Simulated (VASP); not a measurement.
# Ca3Zn8P8 (a cell with a defect) in VASP: a series of runs

One crystal, Ca3Zn8P8 (a cell with a defect), is run at these levels: PBE; tasks: single point.

All numbers are computed with VASP 6.6.1; they aren't measurements. Logs are shortened: lines on timing, memory, paths and dates and some standing lists are left out, and cuts for length are marked.

### Step 1. Starting point

The cell holds a defect, 19 atoms: a = 8.139 Å, b = 8.139 Å, c = 6.890 Å, α = 90.00°, β = 90.00°, γ = 60.00°.

### Step 2. Single point, PBE

INCAR

```
  PREC = Accurate
  ENCUT = 520
  EDIFF = 1E-6
  ISMEAR = -1
  SIGMA = 0.1
  LREAL = Auto
  LASPH = T
  NELM = 100
  ALGO = Fast
  ISIF = 2
  LWAVE = F
  LCHARG = T
  GGA = PE
  LELF = T
  LVHAR = T
  NBANDS = 98
```

KPOINTS

```
regular mesh
0
Gamma
  2 2 2
```

POSCAR

```
Ca3Zn8P8
1.0
    4.0696161400      7.0487819200      0.0000000000
   -4.0696160000      7.0487818400      0.0000000000
    0.0000000000      0.0000000000      6.8895240000
Zn P Ca
8 8 3
Direct
    0.1661063559      0.1671123534      0.6199053810
    0.3351516712      0.3360844488      0.3630297245
    0.1708137884      0.6647146930      0.6377860067
    0.3351202921      0.8291334980      0.3630407558
    0.6638535271      0.1715940837      0.6377423172
    0.8282373122      0.3359392959      0.3630314663
    0.6637980414      0.6646998692      0.6378446465
    0.8328204463      0.8336527402      0.3809656516
    0.1661894014      0.1670686055      0.2527811791
    0.3300444743      0.3309322844      0.7300266317
    0.1606210272      0.6698430331      0.2707860514
    0.3299955724      0.8393372514      0.7300312765
    0.6689518360      0.1614415681      0.2708216126
    0.8383547052      0.3309066112      0.7300558065
    0.6689376017      0.6697782446      0.2708306118
    0.8328429015      0.8336555375      0.7480756290
   -0.0004846424      0.0003945560      0.0004187517
   -0.0005172299      0.5003587741      0.0004461847
    0.4994947211      0.0003658279      0.0004294927
```

Potentials or basis: VASP PAW PBE potentials, release 64 (Zn, P, Ca_sv).

Launch:

```bash
$ cat potpaw_PBE.64/Zn/POTCAR potpaw_PBE.64/P/POTCAR potpaw_PBE.64/Ca_sv/POTCAR > POTCAR
$ mpirun -np 1 vasp_std > vasp.out
```

OUTCAR:

```text
PREC = Accurate
   ENCUT = 520
   EDIFF = 1E-6
   ISMEAR = -1
   LREAL = Auto
   LASPH = T
   NELM = 100
   ISIF = 2
   GGA = PE

 ion  position               nearest neighbor table
   1  0.166  0.167  0.620-  10 2.43  14 2.43  12 2.43   9 2.53   6 2.97   4 2.97   2 2.97
   2  0.335  0.336  0.363-  11 2.44  13 2.44   9 2.50  10 2.53   1 2.97   3 2.99   5 2.99
   3  0.171  0.665  0.638-  10 2.44  12 2.44  16 2.50  11 2.53   8 2.97   2 2.99   4 2.99
   4  0.335  0.829  0.363-  11 2.44  15 2.44   9 2.50  12 2.53   1 2.97   7 2.99   3 2.99
   5  0.664  0.172  0.638-  10 2.44  14 2.44  16 2.50  13 2.53   8 2.97   2 2.99   6 2.99
   6  0.828  0.336  0.363-  13 2.44  15 2.44   9 2.50  14 2.53   1 2.97   5 2.99   7 2.99
   7  0.664  0.665  0.638-  14 2.44  12 2.44  16 2.50  15 2.53   8 2.97   4 2.99   6 2.99
   8  0.833  0.834  0.381-  15 2.43  13 2.43  11 2.43  16 2.53   5 2.97   3 2.97   7 2.97
   9  0.166  0.167  0.253-   4 2.50   6 2.50   2 2.50   1 2.53  18 2.92  19 2.92  17 2.92
  10  0.330  0.331  0.730-   1 2.43   3 2.44   5 2.44   2 2.53  19 2.98  18 2.98
  11  0.161  0.670  0.271-   8 2.43   2 2.44   4 2.44   3 2.53  17 2.98  18 2.98
  12  0.330  0.839  0.730-   1 2.43   7 2.44   3 2.44   4 2.53  17 2.98  19 2.98
  13  0.669  0.161  0.271-   8 2.43   6 2.44   2 2.44   5 2.53  19 2.98  17 2.98
  14  0.838  0.331  0.730-   1 2.43   7 2.44   5 2.44   6 2.53  17 2.98  18 2.98
  15  0.669  0.670  0.271-   8 2.43   4 2.44   6 2.44   7 2.53  18 2.98  19 2.98
  16  0.833  0.834  0.748-   5 2.50   3 2.50   7 2.50   8 2.53  18 2.92  19 2.92  17 2.92
  17  1.000  0.000  0.000-   9 2.92  16 2.92  12 2.98  14 2.98  11 2.98  13 2.98
  18  0.999  0.500  0.000-   9 2.92  16 2.92  15 2.98  14 2.98  11 2.98  10 2.98
  19  0.499  0.000  0.000-   9 2.92  16 2.92  13 2.98  12 2.98  10 2.98  15 2.98

  LATTYP: Found a hexagonal cell.
 ALAT       =     8.1392321392
 C/A-ratio  =     0.8464587178

  Lattice vectors:

 A1 = (   4.0696160000,  -7.0487818400,   0.0000000000)
 A2 = (   4.0696161400,   7.0487819200,   0.0000000000)
 A3 = (   0.0000000000,   0.0000000000,   6.8895240000)

Analysis of symmetry for initial positions (statically):
=====================================================================
 Subroutine PRICEL returns:
 Original cell was already a primitive cell.

 Routine SETGRP: Setting up the symmetry group for a
 hexagonal supercell.

 Subroutine GETGRP returns: Found  1 space group operations
 (whereof  1 operations were pure point group operations)
 out of a pool of 24 trial point group operations.

The static configuration has the point symmetry C_1 .

Analysis of symmetry for dynamics (positions and initial velocities):
=====================================================================
 Subroutine PRICEL returns:
 Original cell was already a primitive cell.

 Routine SETGRP: Setting up the symmetry group for a
 hexagonal supercell.

 Subroutine GETGRP returns: Found  1 space group operations
 (whereof  1 operations were pure point group operations)
 out of a pool of 24 trial point group operations.

The dynamic configuration has the point symmetry C_1 .

 Subroutine INISYM returns: Found  1 space group operations
 (whereof  1 operations are pure point group operations),
 and found     1 'primitive' translations

----------------------------------------------------------------------------------------

                                     Primitive cell

  volume of cell :     395.2635

  direct lattice vectors                    reciprocal lattice vectors
     4.069616140  7.048781920  0.000000000     0.122861712  0.070934241  0.000000000
    -4.069616000  7.048781840  0.000000000    -0.122861713  0.070934243  0.000000000
     0.000000000  0.000000000  6.889524000     0.000000000  0.000000000  0.145147909

  length of vectors
     8.139232278  8.139232139  6.889524000     0.141868484  0.141868487  0.145147909

  position of ions in fractional coordinates (direct lattice)
     0.166106356  0.167112353  0.619905381
     0.335151671  0.336084449  0.363029725
     0.170813788  0.664714693  0.637786007
     0.335120292  0.829133498  0.363040756
     0.663853527  0.171594084  0.637742317
     0.828237312  0.335939296  0.363031466
[... 11 lines left out ...]
     0.999482770  0.500358774  0.000446185
     0.499494721  0.000365828  0.000429493

  ion indices of the primitive-cell ions
   primitive index   ion index
                 1           1
                 2           2
                 3           3
                 4           4
                 5           5
                 6           6
[... 11 lines left out ...]
                18          18
                19          19

----------------------------------------------------------------------------------------

 KPOINTS: regular mesh

Automatic generation of k-mesh.
 Grid dimensions read from file:
 generate k-points for:    2    2    2

 Generating k-lattice:

[... 90 lines left out ...]
  free energy    TOTEN  =       -67.43387710 eV

  energy without entropy =      -67.19430375  energy(sigma->0) =      -67.31409042

 E-fermi :   2.8246     XC(G=0):  -9.6161

 val. band max:        2.7426637395   @ k =   0.5000   0.5000   0.0000
 cond. band min:       2.8312586205   @ k =  -0.0000   0.5000   0.0000
 fundamental gap:      0.0885948810
 Fermi energy:         2.8246398602

 k-point     1 :       0.0000    0.0000    0.0000
  band No.  band energies     occupation
      1     -37.4792      2.00000
      2     -37.4751      2.00000
      3     -37.4736      2.00000
      4     -18.5690      2.00000
      5     -18.5436      2.00000
      6     -18.5326      2.00000
[... 87 lines left out ...]
     94       6.3828      0.00000
     95       6.6241      0.00000

 k-point     2 :       0.5000    0.0000    0.0000
  band No.  band energies     occupation
      1     -37.4773      2.00000
      2     -37.4768      2.00000
      3     -37.4737      2.00000
      4     -18.5506      2.00000
      5     -18.5395      2.00000
      6     -18.5361      2.00000
[... 87 lines left out ...]
     94       6.8792      0.00000
     95       7.0632      0.00000

 k-point     3 :       0.5000    0.5000    0.0000
  band No.  band energies     occupation
      1     -37.4776      2.00000
      2     -37.4765      2.00000
      3     -37.4738      2.00000
      4     -18.5508      2.00000
      5     -18.5392      2.00000
      6     -18.5363      2.00000
[... 87 lines left out ...]
     94       6.8935      0.00000
     95       7.0793      0.00000

 k-point     4 :      -0.0000    0.5000    0.0000
  band No.  band energies     occupation
      1     -37.4782      2.00000
      2     -37.4751      2.00000
      3     -37.4746      2.00000
      4     -18.5516      2.00000
      5     -18.5375      2.00000
      6     -18.5370      2.00000
[... 87 lines left out ...]
     94       6.9154      0.00000
     95       7.0505      0.00000

 k-point     5 :       0.0000    0.0000    0.5000
  band No.  band energies     occupation
      1     -37.4792      2.00000
      2     -37.4751      2.00000
      3     -37.4736      2.00000
      4     -18.5690      2.00000
      5     -18.5438      2.00000
      6     -18.5327      2.00000
[... 87 lines left out ...]
     94       5.8943      0.00000
     95       6.1728      0.00000

 k-point     6 :       0.5000    0.0000    0.5000
  band No.  band energies     occupation
      1     -37.4773      2.00000
      2     -37.4768      2.00000
      3     -37.4737      2.00000
      4     -18.5507      2.00000
      5     -18.5397      2.00000
      6     -18.5362      2.00000
[... 87 lines left out ...]
     94       6.6094      0.00000
     95       6.8516      0.00000

 k-point     7 :       0.5000    0.5000    0.5000
  band No.  band energies     occupation
      1     -37.4776      2.00000
      2     -37.4765      2.00000
      3     -37.4738      2.00000
      4     -18.5509      2.00000
      5     -18.5393      2.00000
      6     -18.5364      2.00000
[... 87 lines left out ...]
     94       6.6111      0.00000
     95       6.8984      0.00000

 k-point     8 :      -0.0000    0.5000    0.5000
  band No.  band energies     occupation
      1     -37.4782      2.00000
      2     -37.4751      2.00000
      3     -37.4746      2.00000
      4     -18.5517      2.00000
      5     -18.5376      2.00000
      6     -18.5372      2.00000
[... 87 lines left out ...]
     94       6.6084      0.00000
     95       6.9034      0.00000
 [bands above 95 left out]

------------------------ aborting loop because EDIFF is reached ----------------------------------------

  FORCE on cell =-STRESS in cart. coord.  units (eV):
  Direction    XX          YY          ZZ          XY          YZ          ZX
  --------------------------------------------------------------------------------------
  -------------------------------------------------------------------------------------
  Total       -6.3745862     -6.3774985     -1.4839652     -0.0024878      0.0010131      0.0013096
  in kB      -25.8390091    -25.8508139     -6.0151654     -0.0100842      0.0041067      0.0053086
  external PRESSURE =     -19.2349961 kB  Pullay stress =       0.0000000 kB

 VOLUME and BASIS-vectors are now :
 -----------------------------------------------------------------------------
  energy-cutoff  :      520.00
  volume of cell :      395.26
      direct lattice vectors                 reciprocal lattice vectors
     4.069616140  7.048781920  0.000000000     0.122861712  0.070934241  0.000000000
    -4.069616000  7.048781840  0.000000000    -0.122861713  0.070934243  0.000000000
     0.000000000  0.000000000  6.889524000     0.000000000  0.000000000  0.145147909

 POSITION                                       TOTAL-FORCE (eV/Angst)
 -----------------------------------------------------------------------------------
     -0.00409      2.34879      4.27085         0.000163     -0.000080     -0.004453
     -0.00380      4.73140      2.50110         0.000800     -0.016709      0.002572
     -2.00999      5.88946      4.39404        -0.014816     -0.008011     -0.002142
     -2.01044      8.20657      2.50118        -0.013016      0.008086      0.002637
      2.00331      5.88889      4.39374         0.014004     -0.007751     -0.001479
      2.00346      8.20603      2.50111         0.012661      0.008989      0.003206
[... 11 lines left out ...]
      2.03124     10.57206      0.00307         0.000546      0.000879     -0.001244
      2.03126      3.52341      0.00296         0.001384      0.000736     -0.001125
 -----------------------------------------------------------------------------------
    total drift:                                0.002336      0.001801      0.004043

  FREE ENERGIE OF THE ION-ELECTRON SYSTEM (eV)
  ---------------------------------------------------
  free  energy   TOTEN  =       -67.4338770983 eV

  energy  without entropy=      -67.1943037496  energy(sigma->0) =      -67.31409042
```

It took 22 min on 1 thread of Intel Xeon Platinum 8559C (Emerald Rapids), shared host; peak memory 0.61 GiB.

Results:

```yaml
Free_energy: -67.4339 eV
Pressure: -1.9 GPa
Largest_force: 0.017 eV/Å
Band_gap_on_the_k_mesh: none (metal or under the smearing width)
```

Forces on the atoms (eV/Å):
```
Zn   0.000  0.000 -0.004
Zn   0.001 -0.017  0.003
Zn  -0.015 -0.008 -0.002
Zn  -0.013  0.008  0.003
Zn   0.014 -0.008 -0.001
Zn   0.013  0.009  0.003
Zn   0.000  0.017 -0.003
Zn   0.000  0.000  0.004
P    0.000 -0.001  0.008
P    0.000  0.008  0.007
P    0.005  0.003 -0.006
P    0.007 -0.004  0.007
P   -0.006  0.005 -0.007
P   -0.007 -0.004  0.005
P    0.000 -0.009 -0.006
P   -0.001  0.001 -0.006
Ca   0.001 -0.001 -0.001
Ca   0.001  0.001 -0.001
Ca   0.001  0.001 -0.001
```

Levels at points of the mesh, in eV from the Fermi level:
```csv
k point,band 81,band 82,band 83,band 84,band 85,band 86
"(0.00, 0.00, 0.00)",-0.38,0.55,0.59,0.59,1.55,1.55
"(0.50, 0.00, 0.00)",-0.33,-0.29,-0.08,0.01,2.08,2.48
"(0.50, 0.50, 0.00)",-0.33,-0.29,-0.08,0.01,2.08,2.48
"(0.00, 0.50, 0.00)",-0.33,-0.29,-0.08,0.01,2.08,2.48
"(0.00, 0.00, 0.50)",-0.21,-0.21,0.07,0.07,1.55,2.25
"(0.50, 0.00, 0.50)",-0.67,-0.51,-0.24,-0.20,2.29,2.60
"(0.50, 0.50, 0.50)",-0.67,-0.51,-0.24,-0.20,2.29,2.60
"(0.00, 0.50, 0.50)",-0.67,-0.51,-0.24,-0.20,2.29,2.60
```

Caveat: the k mesh is coarse (spacing up to 0.46 Å⁻¹), so the values aren't converged.

### Step 3. Single point, PBE

INCAR

```
ALGO = Fast
EDIFF = 1E-6
ENCUT = 520
GGA = PE
ISIF = 2
ISMEAR = -1
LASPH = T
LCHARG = F
LREAL = Auto
LWAVE = F
NBANDS = 98
NELM = 100
PREC = Accurate
SIGMA = 0.1
```

KPOINTS

```
k-points
0
Gamma
  2 2 2
```

POSCAR

```
Ca3Zn8P8
1.0
    4.0696161400      7.0487819200      0.0000000000
   -4.0696160000      7.0487818400      0.0000000000
    0.0000000000      0.0000000000      6.8895240000
Zn P Ca
8 8 3
Direct
    0.1550519511      0.1663572000      0.6239836018
    0.3428006936      0.3335116226      0.3661055539
    0.1521861893      0.6802741026      0.6286447366
    0.3438499472      0.8237367592      0.3571476056
    0.6562849913      0.1767891598      0.6347345622
    0.8468883440      0.3329103958      0.3722074268
    0.6552334841      0.6680538809      0.6437013646
    0.8440286983      0.8218659483      0.3768797380
    0.1786961757      0.1630694003      0.2511182195
    0.3085208025      0.3480336320      0.7165865160
    0.1712941962      0.6625471852      0.2604622613
    0.3229178087      0.8411446010      0.7241469803
    0.6905647261      0.1570038439      0.2842473587
    0.8277876147      0.3343069315      0.7403867089
    0.6761687774      0.6645099612      0.2766986515
    0.8203698116      0.8422488082      0.7497716823
    0.0132772063     -0.0072370138      0.0007957008
   -0.0141736805      0.5064715101      0.0000627039
    0.4995066726      0.0738790630      0.0004380564
```

Potentials or basis: VASP PAW PBE potentials, release 64 (Zn, P, Ca_sv).

Launch:

```bash
$ cat potpaw_PBE.64/Zn/POTCAR potpaw_PBE.64/P/POTCAR potpaw_PBE.64/Ca_sv/POTCAR > POTCAR
$ mpirun -np 1 vasp_std > vasp.out
```

It took 20 min on 1 thread of Intel Xeon Platinum 8559C (Emerald Rapids), shared host; peak memory 0.6 GiB.

The run converged. Its results:

```
Free energy            : -66.9792 eV
Pressure               : -1.1 GPa
Largest force          : 1.003 eV/Å
Band gap on the k mesh : none (metal or under the smearing width)
```

Forces in eV/Å, atoms in the order of the input:
```
Zn  -0.004  0.130 -0.017
Zn  -0.030  0.063 -0.067
Zn   0.064  0.040  0.034
Zn  -0.045  0.023  0.018
Zn  -0.039  0.057  0.067
Zn  -0.068 -0.035 -0.034
Zn   0.004  0.051 -0.018
Zn  -0.110  0.069  0.016
P   -0.070 -0.021  0.029
P    0.148  0.122  0.141
P   -0.110  0.040  0.064
P   -0.002  0.093  0.072
P   -0.180 -0.069 -0.139
P    0.020  0.116 -0.064
P   -0.079  0.047 -0.072
P    0.053  0.048 -0.029
Ca  -0.089  0.010  0.001
Ca   0.036  0.083 -0.002
Ca   0.502 -0.868 -0.001
```

Stress tensor (GPa, compression positive):
```
-2.01  0.08  0.41
 0.08 -2.10  0.24
 0.41  0.24  0.92
```

Levels at points of the mesh, in eV from the Fermi level:
```tsv
k point	band 82	band 83	band 84	band 85	band 86	band 87
(0.00, 0.00, 0.00)	0.42	0.55	0.57	1.42	1.61	1.64
(0.50, 0.00, 0.00)	-0.26	0.01	0.10	2.02	2.54	2.97
(0.50, 0.50, 0.00)	-0.29	-0.14	-0.01	2.09	2.42	3.12
(0.00, 0.50, 0.00)	-0.29	-0.14	-0.01	2.09	2.42	3.12
(0.00, 0.00, 0.50)	-0.22	0.07	0.13	1.52	2.13	2.13
(0.50, 0.00, 0.50)	-0.47	-0.27	-0.23	2.18	2.59	2.61
(0.50, 0.50, 0.50)	-0.49	-0.28	-0.20	2.24	2.44	2.66
(0.00, 0.50, 0.50)	-0.49	-0.28	-0.20	2.24	2.44	2.66
```

Caveat: the k mesh is coarse (spacing up to 0.46 Å⁻¹), so the values aren't converged.

### Step 4. Single point, PBE

INCAR

```
SYSTEM = Ca3Zn8P8
  PREC = Accurate
  ENCUT = 520
  EDIFF = 1E-6
  ISMEAR = -1
  SIGMA = 0.1
  LREAL = Auto
  LASPH = .True.
  NELM = 100
  ALGO = Fast
  ISIF = 2
  LWAVE = .False.
  LCHARG = .True.
  GGA = PE
  LELF = .True.
  LVHAR = .True.
  NBANDS = 98
```

KPOINTS

```
regular mesh
0
Gamma
  2 2 2
  0 0 0
```

POSCAR

```
Ca3Zn8P8
1.0
    4.0696161400      7.0487819200      0.0000000000
   -4.0696160000      7.0487818400      0.0000000000
    0.0000000000      0.0000000000      6.8895240000
Zn P Ca
8 8 3
Direct
    0.1489629659      0.1650342662      0.6258544132
    0.3424540917      0.3325182766      0.3710355026
    0.1452149695      0.6878865680      0.6256094035
    0.3461366133      0.8237155909      0.3552227991
    0.6567332128      0.1754040388      0.6298083873
    0.8539621016      0.3334985295      0.3752445017
    0.6530431596      0.6702752747      0.6456366216
    0.8502140676      0.8144043300      0.3750113941
    0.1853230755      0.1618299562      0.2478561654
    0.2902401725      0.3590002326      0.7049385415
    0.1784855111      0.6565861537      0.2528772670
    0.3194328693      0.8401970015      0.7187574933
    0.7089355841      0.1496388591      0.2959110092
    0.8206912553      0.3354912057      0.7479862179
    0.6797492769      0.6600280293      0.2820987343
    0.8138529163      0.8475826623      0.7530221246
    0.0207579259     -0.0108325232      0.0012317252
   -0.0215583169      0.5103176628     -0.0003672242
    0.4995451781      0.1593646967      0.0004547484
```

Launch:

```bash
$ cat potpaw_PBE.64/Zn/POTCAR potpaw_PBE.64/P/POTCAR potpaw_PBE.64/Ca_sv/POTCAR > POTCAR
$ mpirun -np 1 vasp_std > vasp.out
```

Run time: 18 min. Hardware: 1 thread of Intel Xeon Platinum 8559C (Emerald Rapids), shared host; peak memory 0.6 GiB.

Results (log left out):

| Item | Value |
| --- | --- |
| Free energy | -65.9514 eV |
| Pressure | 0.2 GPa |
| Largest force | 1.350 eV/Å |
| Band gap on the k mesh | none (metal or under the smearing width) |

Forces in eV/Å, atoms in the order of the input:
```
Zn  -0.014  0.117  0.008
Zn  -0.046  0.119 -0.068
Zn  -0.027  0.030  0.010
Zn  -0.015  0.016  0.005
Zn  -0.080  0.098  0.070
Zn  -0.014  0.039 -0.009
Zn  -0.007  0.021 -0.005
Zn  -0.093  0.071 -0.009
P   -0.001  0.028 -0.018
P    0.067  0.175  0.122
P   -0.126  0.053  0.043
P   -0.002  0.077  0.040
P   -0.184  0.031 -0.124
P    0.016  0.136 -0.042
P   -0.066  0.040 -0.039
P   -0.024  0.016  0.018
Ca  -0.051  0.039 -0.001
Ca  -0.009  0.064  0.000
Ca   0.676 -1.168 -0.002
```

Stress tensor (GPa, compression positive):
```
-1.53  0.09  1.42
 0.09 -1.63  0.82
 1.42  0.82  3.64
```

Levels at points of the mesh, in eV from the Fermi level:
| k point | band 81 | band 82 | band 83 | band 84 | band 85 | band 86 | band 87 | band 88 |
| --- | --- | --- | --- | --- | --- | --- | --- | --- |
| (0.00, 0.00, 0.00) | -0.33 | 0.31 | 0.51 | 0.56 | 1.49 | 1.62 | 1.66 | 1.97 |
| (0.50, 0.00, 0.00) | -0.42 | -0.22 | 0.09 | 0.12 | 1.96 | 2.47 | 2.87 | 2.94 |
| (0.50, 0.50, 0.00) | -0.32 | -0.28 | -0.16 | -0.02 | 2.22 | 2.35 | 2.73 | 3.03 |
| (0.00, 0.50, 0.00) | -0.32 | -0.28 | -0.16 | -0.02 | 2.22 | 2.35 | 2.73 | 3.03 |
| (0.00, 0.00, 0.50) | -0.31 | -0.28 | 0.05 | 0.12 | 1.36 | 1.98 | 2.14 | 2.33 |
| (0.50, 0.00, 0.50) | -0.73 | -0.40 | -0.30 | -0.25 | 2.09 | 2.26 | 2.37 | 2.56 |
| (0.50, 0.50, 0.50) | -0.56 | -0.44 | -0.38 | -0.21 | 1.94 | 2.45 | 2.60 | 2.78 |
| (0.00, 0.50, 0.50) | -0.56 | -0.44 | -0.38 | -0.21 | 1.94 | 2.45 | 2.60 | 2.78 |

Caveat: the k mesh is coarse (spacing up to 0.46 Å⁻¹), so the values aren't converged.
